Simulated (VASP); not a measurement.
# TiRh3 (Pm-3m) in VASP: a series of runs

TiRh3 is run at these levels: r2SCAN; tasks: single point.

All numbers are computed with VASP 6.6.1; they aren't measurements. Logs are shortened: lines on timing, memory, paths and dates and some standing lists are left out, and cuts for length are marked.

### Step 1. The cell of the first run

It takes space group Pm-3m (No. 221, cubic). Conventional cell: a = 3.822 Å, b = 3.822 Å, c = 3.822 Å, α = 90.00°, β = 90.00°, γ = 90.00°. Ti (site symmetry m-3m) has 12 Rh at 2.70 Å within 3.6 Å. Rh (site symmetry 4/mmm) has 4 Ti at 2.70 Å and 8 Rh at 2.70 Å within 3.6 Å.

### Step 2. Single point, r2SCAN

File POSCAR:

```
TiRh3
1.0
    3.8220000000      0.0000000000      0.0000000000
    0.0000000000      3.8220000000      0.0000000000
    0.0000000000      0.0000000000      3.8220000000
Ti Rh
1 3
Direct
    0.0000000000      0.0000000000      0.0000000000
    0.0000000000      0.5000000000      0.5000000000
    0.5000000000      0.0000000000      0.5000000000
    0.5000000000      0.5000000000      0.0000000000
```

File INCAR.step1:

```
SYSTEM = TiRh3
  ALGO = Normal
  EDIFF = 1E-4
  ENCUT = 520
  GGA = PE
  ISMEAR = 0
  LASPH = .True.
  LCHARG = .False.
  LREAL = .False.
  LWAVE = .True.
  NBANDS = 36
  NELM = 100
  PREC = Accurate
  SIGMA = 0.1
```

File INCAR.step2:

```
SYSTEM = TiRh3
  ALGO = Normal
  EDIFF = 1E-6
  ENCUT = 520
  ISIF = 2
  ISMEAR = 0
  ISTART = 1
  LASPH = .True.
  LCHARG = .False.
  LMIXTAU = .True.
  LREAL = .False.
  LWAVE = .False.
  METAGGA = R2SCAN
  NBANDS = 36
  NELM = 100
  PREC = Accurate
  SIGMA = 0.1
```

File KPOINTS:

```
k-points
0
Gamma
  6 6 6
  0 0 0
```

Potentials or basis: VASP PAW PBE potentials, release 64 (Ti_sv, Rh_pv).

The run is started by

```console
> cat potpaw_PBE.64/Ti_sv/POTCAR potpaw_PBE.64/Rh_pv/POTCAR > POTCAR
> cp INCAR.step1 INCAR
> mpirun -np 1 vasp_std > vasp.out
> cp INCAR.step2 INCAR
> mpirun -np 1 vasp_std > vasp.out
```

OUTCAR:

```text
SYSTEM = TiRh3
   EDIFF = 1E-6
   ENCUT = 520
   ISIF = 2
   ISMEAR = 0
   ISTART = 1
   LASPH = .True.
   LREAL = .False.
   METAGGA = R2SCAN
   NELM = 100
   PREC = Accurate

 ion  position               nearest neighbor table
   1  0.000  0.000  0.000-   2 2.70   3 2.70   4 2.70   2 2.70   3 2.70   2 2.70   4 2.70   2 2.70
                             3 2.70   4 2.70   3 2.70   4 2.70
   2  0.000  0.500  0.500-   1 2.70   3 2.70   4 2.70   1 2.70   4 2.70   1 2.70   3 2.70   1 2.70
                             3 2.70   4 2.70   4 2.70   3 2.70
   3  0.500  0.000  0.500-   1 2.70   2 2.70   4 2.70   1 2.70   4 2.70   2 2.70   4 2.70   4 2.70
                             1 2.70   2 2.70   1 2.70   2 2.70
   4  0.500  0.500  0.000-   1 2.70   2 2.70   3 2.70   2 2.70   3 2.70   1 2.70   3 2.70   3 2.70
                             1 2.70   2 2.70   2 2.70   1 2.70

  LATTYP: Found a simple cubic cell.
 ALAT       =     3.8220000000

  Lattice vectors:

 A1 = (   3.8220000000,   0.0000000000,   0.0000000000)
 A2 = (   0.0000000000,   3.8220000000,   0.0000000000)
 A3 = (   0.0000000000,   0.0000000000,   3.8220000000)

Analysis of symmetry for initial positions (statically):
=====================================================================
 Subroutine PRICEL returns:
 Original cell was already a primitive cell.

 Routine SETGRP: Setting up the symmetry group for a
 simple cubic supercell.

 Subroutine GETGRP returns: Found 48 space group operations
 (whereof 48 operations were pure point group operations)
 out of a pool of 48 trial point group operations.

The static configuration has the point symmetry O_h .

Analysis of symmetry for dynamics (positions and initial velocities):
=====================================================================
 Subroutine PRICEL returns:
 Original cell was already a primitive cell.

 Routine SETGRP: Setting up the symmetry group for a
 simple cubic supercell.

 Subroutine GETGRP returns: Found 48 space group operations
 (whereof 48 operations were pure point group operations)
 out of a pool of 48 trial point group operations.

The dynamic configuration has the point symmetry O_h .

 Subroutine INISYM returns: Found 48 space group operations
 (whereof 48 operations are pure point group operations),
 and found     1 'primitive' translations

----------------------------------------------------------------------------------------

                                     Primitive cell

  volume of cell :      55.8306

  direct lattice vectors                    reciprocal lattice vectors
     3.822000000  0.000000000  0.000000000     0.261643119  0.000000000  0.000000000
     0.000000000  3.822000000  0.000000000     0.000000000  0.261643119  0.000000000
     0.000000000  0.000000000  3.822000000     0.000000000  0.000000000  0.261643119

  length of vectors
     3.822000000  3.822000000  3.822000000     0.261643119  0.261643119  0.261643119

  position of ions in fractional coordinates (direct lattice)
     0.000000000  0.000000000  0.000000000
     0.000000000  0.500000000  0.500000000
     0.500000000  0.000000000  0.500000000
     0.500000000  0.500000000  0.000000000

  ion indices of the primitive-cell ions
   primitive index   ion index
                 1           1
                 2           2
                 3           3
                 4           4

----------------------------------------------------------------------------------------

 KPOINTS: k-points

Automatic generation of k-mesh.
 Grid dimensions read from file:
 generate k-points for:    6    6    6

 Generating k-lattice:

  Cartesian coordinates                     Fractional coordinates (reciprocal lattice)
     0.043607186  0.000000000  0.000000000     0.166666667  0.000000000  0.000000000
     0.000000000  0.043607186  0.000000000     0.000000000  0.166666667  0.000000000
     0.000000000  0.000000000  0.043607186     0.000000000  0.000000000  0.166666667

  Length of vectors
     0.043607186  0.043607186  0.043607186

  Shift w.r.t. Gamma in fractional coordinates (k-lattice)
     0.000000000  0.000000000  0.000000000

 Subroutine IBZKPT returns following result:
 ===========================================

 Found     20 irreducible k-points:

 Following reciprocal coordinates:
            Coordinates               Weight
  0.000000  0.000000  0.000000      1.000000
  0.166667  0.000000  0.000000      6.000000
  0.333333  0.000000  0.000000      6.000000
  0.500000  0.000000  0.000000      3.000000
  0.166667  0.166667  0.000000     12.000000
  0.333333  0.166667  0.000000     24.000000
[... 12 lines left out ...]
  0.500000  0.500000  0.333333      6.000000
  0.500000  0.500000  0.500000      1.000000
   k-points           NKPTS =     20   k-points in BZ     NKDIM =     20   number of bands    NBANDS=     36
   number of dos      NEDOS =    301   number of ions     NIONS =      4
   total plane-waves  NPLWV =  21952
   dimension x,y,z NGX =    28 NGY =   28 NGZ =   28
   dimension x,y,z NGXF=    56 NGYF=   56 NGZF=   56
   ions per type =               1   3
   NGX,Y,Z   is equivalent  to a cutoff of  12.18, 12.18, 12.18 a.u.
   NGXF,Y,Z  is equivalent  to a cutoff of  24.36, 24.36, 24.36 a.u.
 SYSTEM =  TiRh3
   PREC   = accura    normal or accurate (medium, high low for compatibility)
   ISTART =      1    job   : 0-new  1-cont  2-samecut
   ICHARG =      0    charge: 1-file 2-atom 10-const
   ISPIN  =      1    spin polarized calculation?
   LNONCOLLINEAR =      F non collinear calculations
   LSORBIT =      F    spin-orbit coupling
   LASPH  =      T    aspherical Exc in radial PAW
   ENCUT  =  520.0 eV  38.22 Ry    6.18 a.u.   7.11  7.11  7.11*2*pi/ulx,y,z
   NELM   =    100;   NELMIN=  2; NELMDL=  0     # of ELM steps
   EDIFF  = 0.1E-05   stopping-criterion for ELM
   LREAL  =      F    real-space projection
[... 7 lines left out ...]
   TEBEG  =    0.0;   TEEND  =   0.0 temperature during run
   PSTRESS=    0.0 pullay stress
   NELECT =      57.0000    total number of electrons
   NUPDOWN=      -1.0000    fix difference up-down
   EMIN   =  10.00;   EMAX   =-10.00  energy-range for DOS
   EFERMI =   0.00;   METHOD = LEGACY
   ISMEAR =     0;   SIGMA  =   0.10  broadening in eV -4-tet -1-fermi 0-gaus
   EFERMI_NEDOS =   21; number of points for ismear=-14 and -15
   IALGO  =     38    algorithm
   IMIX   =      4    mixing-type and parameters
     AMIX     =   0.40;   BMIX     =  1.00
     AMIX_MAG =   1.60;   BMIX_MAG =  1.00
  volume/ion in A,a.u.               =      13.96        94.19
  Fermi-wavevector in a.u.,A,eV,Ry     =   1.648450  3.115119 36.972298  2.717387
  Thomas-Fermi vector in A             =   2.737737
   LORBIT       =      0    0 simple, 1 ext, 2 COOP (PROOUT), +10 PAW based schemes
   METAGGA = R2SCAN    functional components
   LHFCALC =     F    Hartree Fock is set to
   AEXX    =    0.0000 exact exchange contribution
   IVDW    =     0    specifies the selected vdW correction
   LEPSILON=     F    determine dielectric tensor
   LRPA    =     F    only Hartree local field effects (RPA)
 non-spin polarized calculation
 Gauss-broadening in eV      SIGMA  =   0.10
  energy-cutoff  :      520.00
  volume of cell :       55.83
 maximum number of plane-waves:      1518
   NGX = 15   NGY = 15   NGZ = 15

 number of electron      57.0000051 magnetization

 Free energy of the ion-electron system (eV)
  ---------------------------------------------------
  ext. energy  EPLUGINS =         0.00000000
  ---------------------------------------------------
  free energy    TOTEN  =       -88.05320208 eV

  energy without entropy =      -88.03325436  energy(sigma->0) =      -88.04322822

 E-fermi :  11.1463     XC(G=0): -14.7475

 val. band max:       11.1391375420   @ k =   0.3333   0.0000   0.0000
 cond. band min:      11.1486642866   @ k =   0.5000   0.0000   0.0000
 fundamental gap:      0.0095267446
 Fermi energy:        11.1462976914

 k-point     1 :       0.0000    0.0000    0.0000
  band No.  band energies     occupation
      1     -48.2705      2.00000
      2     -36.8521      2.00000
      3     -36.8521      2.00000
      4     -36.8521      2.00000
      5     -36.5376      2.00000
      6     -36.5376      2.00000
[... 28 lines left out ...]
     35      14.9068      0.00000
     36      14.9068      0.00000

 k-point     2 :       0.1667    0.0000    0.0000
  band No.  band energies     occupation
      1     -48.2706      2.00000
      2     -36.8326      2.00000
      3     -36.8326      2.00000
      4     -36.8197      2.00000
      5     -36.5439      2.00000
      6     -36.5439      2.00000
[... 28 lines left out ...]
     35      14.5264      0.00000
     36      16.7500      0.00000

 k-point     3 :       0.3333    0.0000    0.0000
  band No.  band energies     occupation
      1     -48.2711      2.00000
      2     -36.7855      2.00000
      3     -36.7855      2.00000
      4     -36.7306      2.00000
      5     -36.5646      2.00000
      6     -36.5646      2.00000
[... 28 lines left out ...]
     35      14.5059      0.00000
     36      19.1333      0.00000

 k-point     4 :       0.5000    0.0000    0.0000
  band No.  band energies     occupation
      1     -48.2713      2.00000
      2     -36.7544      2.00000
      3     -36.7544      2.00000
      4     -36.6266      2.00000
      5     -36.5831      2.00000
      6     -36.5831      2.00000
[... 28 lines left out ...]
     35      14.4968      0.00000
     36      21.3651      0.00000

 k-point     5 :       0.1667    0.1667    0.0000
  band No.  band energies     occupation
      1     -48.2708      2.00000
      2     -36.8404      2.00000
      3     -36.8126      2.00000
      4     -36.7687      2.00000
      5     -36.5793      2.00000
      6     -36.5484      2.00000
[... 499 lines left out ...]
 k-point    18 :       0.5000    0.3333    0.3333
  band No.  band energies     occupation
      1     -48.2689      2.00000
      2     -36.9397      2.00000
      3     -36.7843      2.00000
      4     -36.7778      2.00000
      5     -36.7514      2.00000
      6     -36.4606      2.00000
[... 28 lines left out ...]
     35      14.0305      0.00000
     36      15.7952      0.00000

 k-point    19 :       0.5000    0.5000    0.3333
  band No.  band energies     occupation
      1     -48.2683      2.00000
      2     -36.9687      2.00000
      3     -36.8114      2.00000
      4     -36.7832      2.00000
      5     -36.7832      2.00000
      6     -36.3962      2.00000
[... 28 lines left out ...]
     35      13.8200      0.00000
     36      14.7969      0.00000

 k-point    20 :       0.5000    0.5000    0.5000
  band No.  band energies     occupation
      1     -48.2675      2.00000
      2     -37.0062      2.00000
      3     -36.8140      2.00000
      4     -36.8140      2.00000
      5     -36.8140      2.00000
      6     -36.3631      2.00000
[... 28 lines left out ...]
     35      13.7516      0.00000
     36      14.0716      0.00000

------------------------ aborting loop because EDIFF is reached ----------------------------------------

  FORCE on cell =-STRESS in cart. coord.  units (eV):
  Direction    XX          YY          ZZ          XY          YZ          ZX
  --------------------------------------------------------------------------------------
  -------------------------------------------------------------------------------------
  Total        0.2913567      0.2913567      0.2913567      0.0000000     -0.0000000      0.0000000
  in kB        8.3611027      8.3611027      8.3611027      0.0000000     -0.0000000      0.0000000
  external PRESSURE =       8.3611027 kB  Pullay stress =       0.0000000 kB

 VOLUME and BASIS-vectors are now :
 -----------------------------------------------------------------------------
  energy-cutoff  :      520.00
  volume of cell :       55.83
      direct lattice vectors                 reciprocal lattice vectors
     3.822000000  0.000000000  0.000000000     0.261643119  0.000000000  0.000000000
     0.000000000  3.822000000  0.000000000     0.000000000  0.261643119  0.000000000
     0.000000000  0.000000000  3.822000000     0.000000000  0.000000000  0.261643119

 POSITION                                       TOTAL-FORCE (eV/Angst)
 -----------------------------------------------------------------------------------
      0.00000      0.00000      0.00000         0.000000      0.000000      0.000000
      0.00000      1.91100      1.91100         0.000000      0.000000      0.000000
      1.91100      0.00000      1.91100         0.000000      0.000000      0.000000
      1.91100      1.91100      0.00000         0.000000      0.000000      0.000000
 -----------------------------------------------------------------------------------
    total drift:                                0.000000      0.000000      0.000000

  FREE ENERGIE OF THE ION-ELECTRON SYSTEM (eV)
  ---------------------------------------------------
  free  energy   TOTEN  =       -88.0532020828 eV

  energy  without entropy=      -88.0332543622  energy(sigma->0) =      -88.04322822
```

It took 4.6 min on 1 thread of Intel Xeon 8259CL, shared host; peak memory 0.18 GiB.

Results:

- Free energy: -88.0532 eV
- Pressure: 0.8 GPa
- Band gap on the k mesh: zero (an odd number of electrons rules out a gap without spin polarisation)

Levels at points of the mesh, in eV from the Fermi level:
| k point | band 26 | band 27 | band 28 | band 29 | band 30 | band 31 |
| --- | --- | --- | --- | --- | --- | --- |
| (0.00, 0.00, 0.00) | 0.85 | 1.37 | 1.37 | 1.37 | 2.78 | 2.78 |
| (0.50, 0.00, 0.00) | -1.18 | -1.18 | -0.99 | 0.00 | 1.12 | 1.12 |
| (0.50, 0.50, 0.00) | -1.66 | -1.66 | -1.15 | -0.87 | -0.76 | 1.52 |
| (0.50, 0.50, 0.50) | 0.92 | 0.92 | 0.92 | 1.07 | 1.07 | 1.07 |

Caveat: the PAW data sets were made with another functional, which shifts forces and pressure a little.

(Continued in part 2 of 2.)

The gap in the log of VASP goes by the Fermi energy; the results here count the filled bands.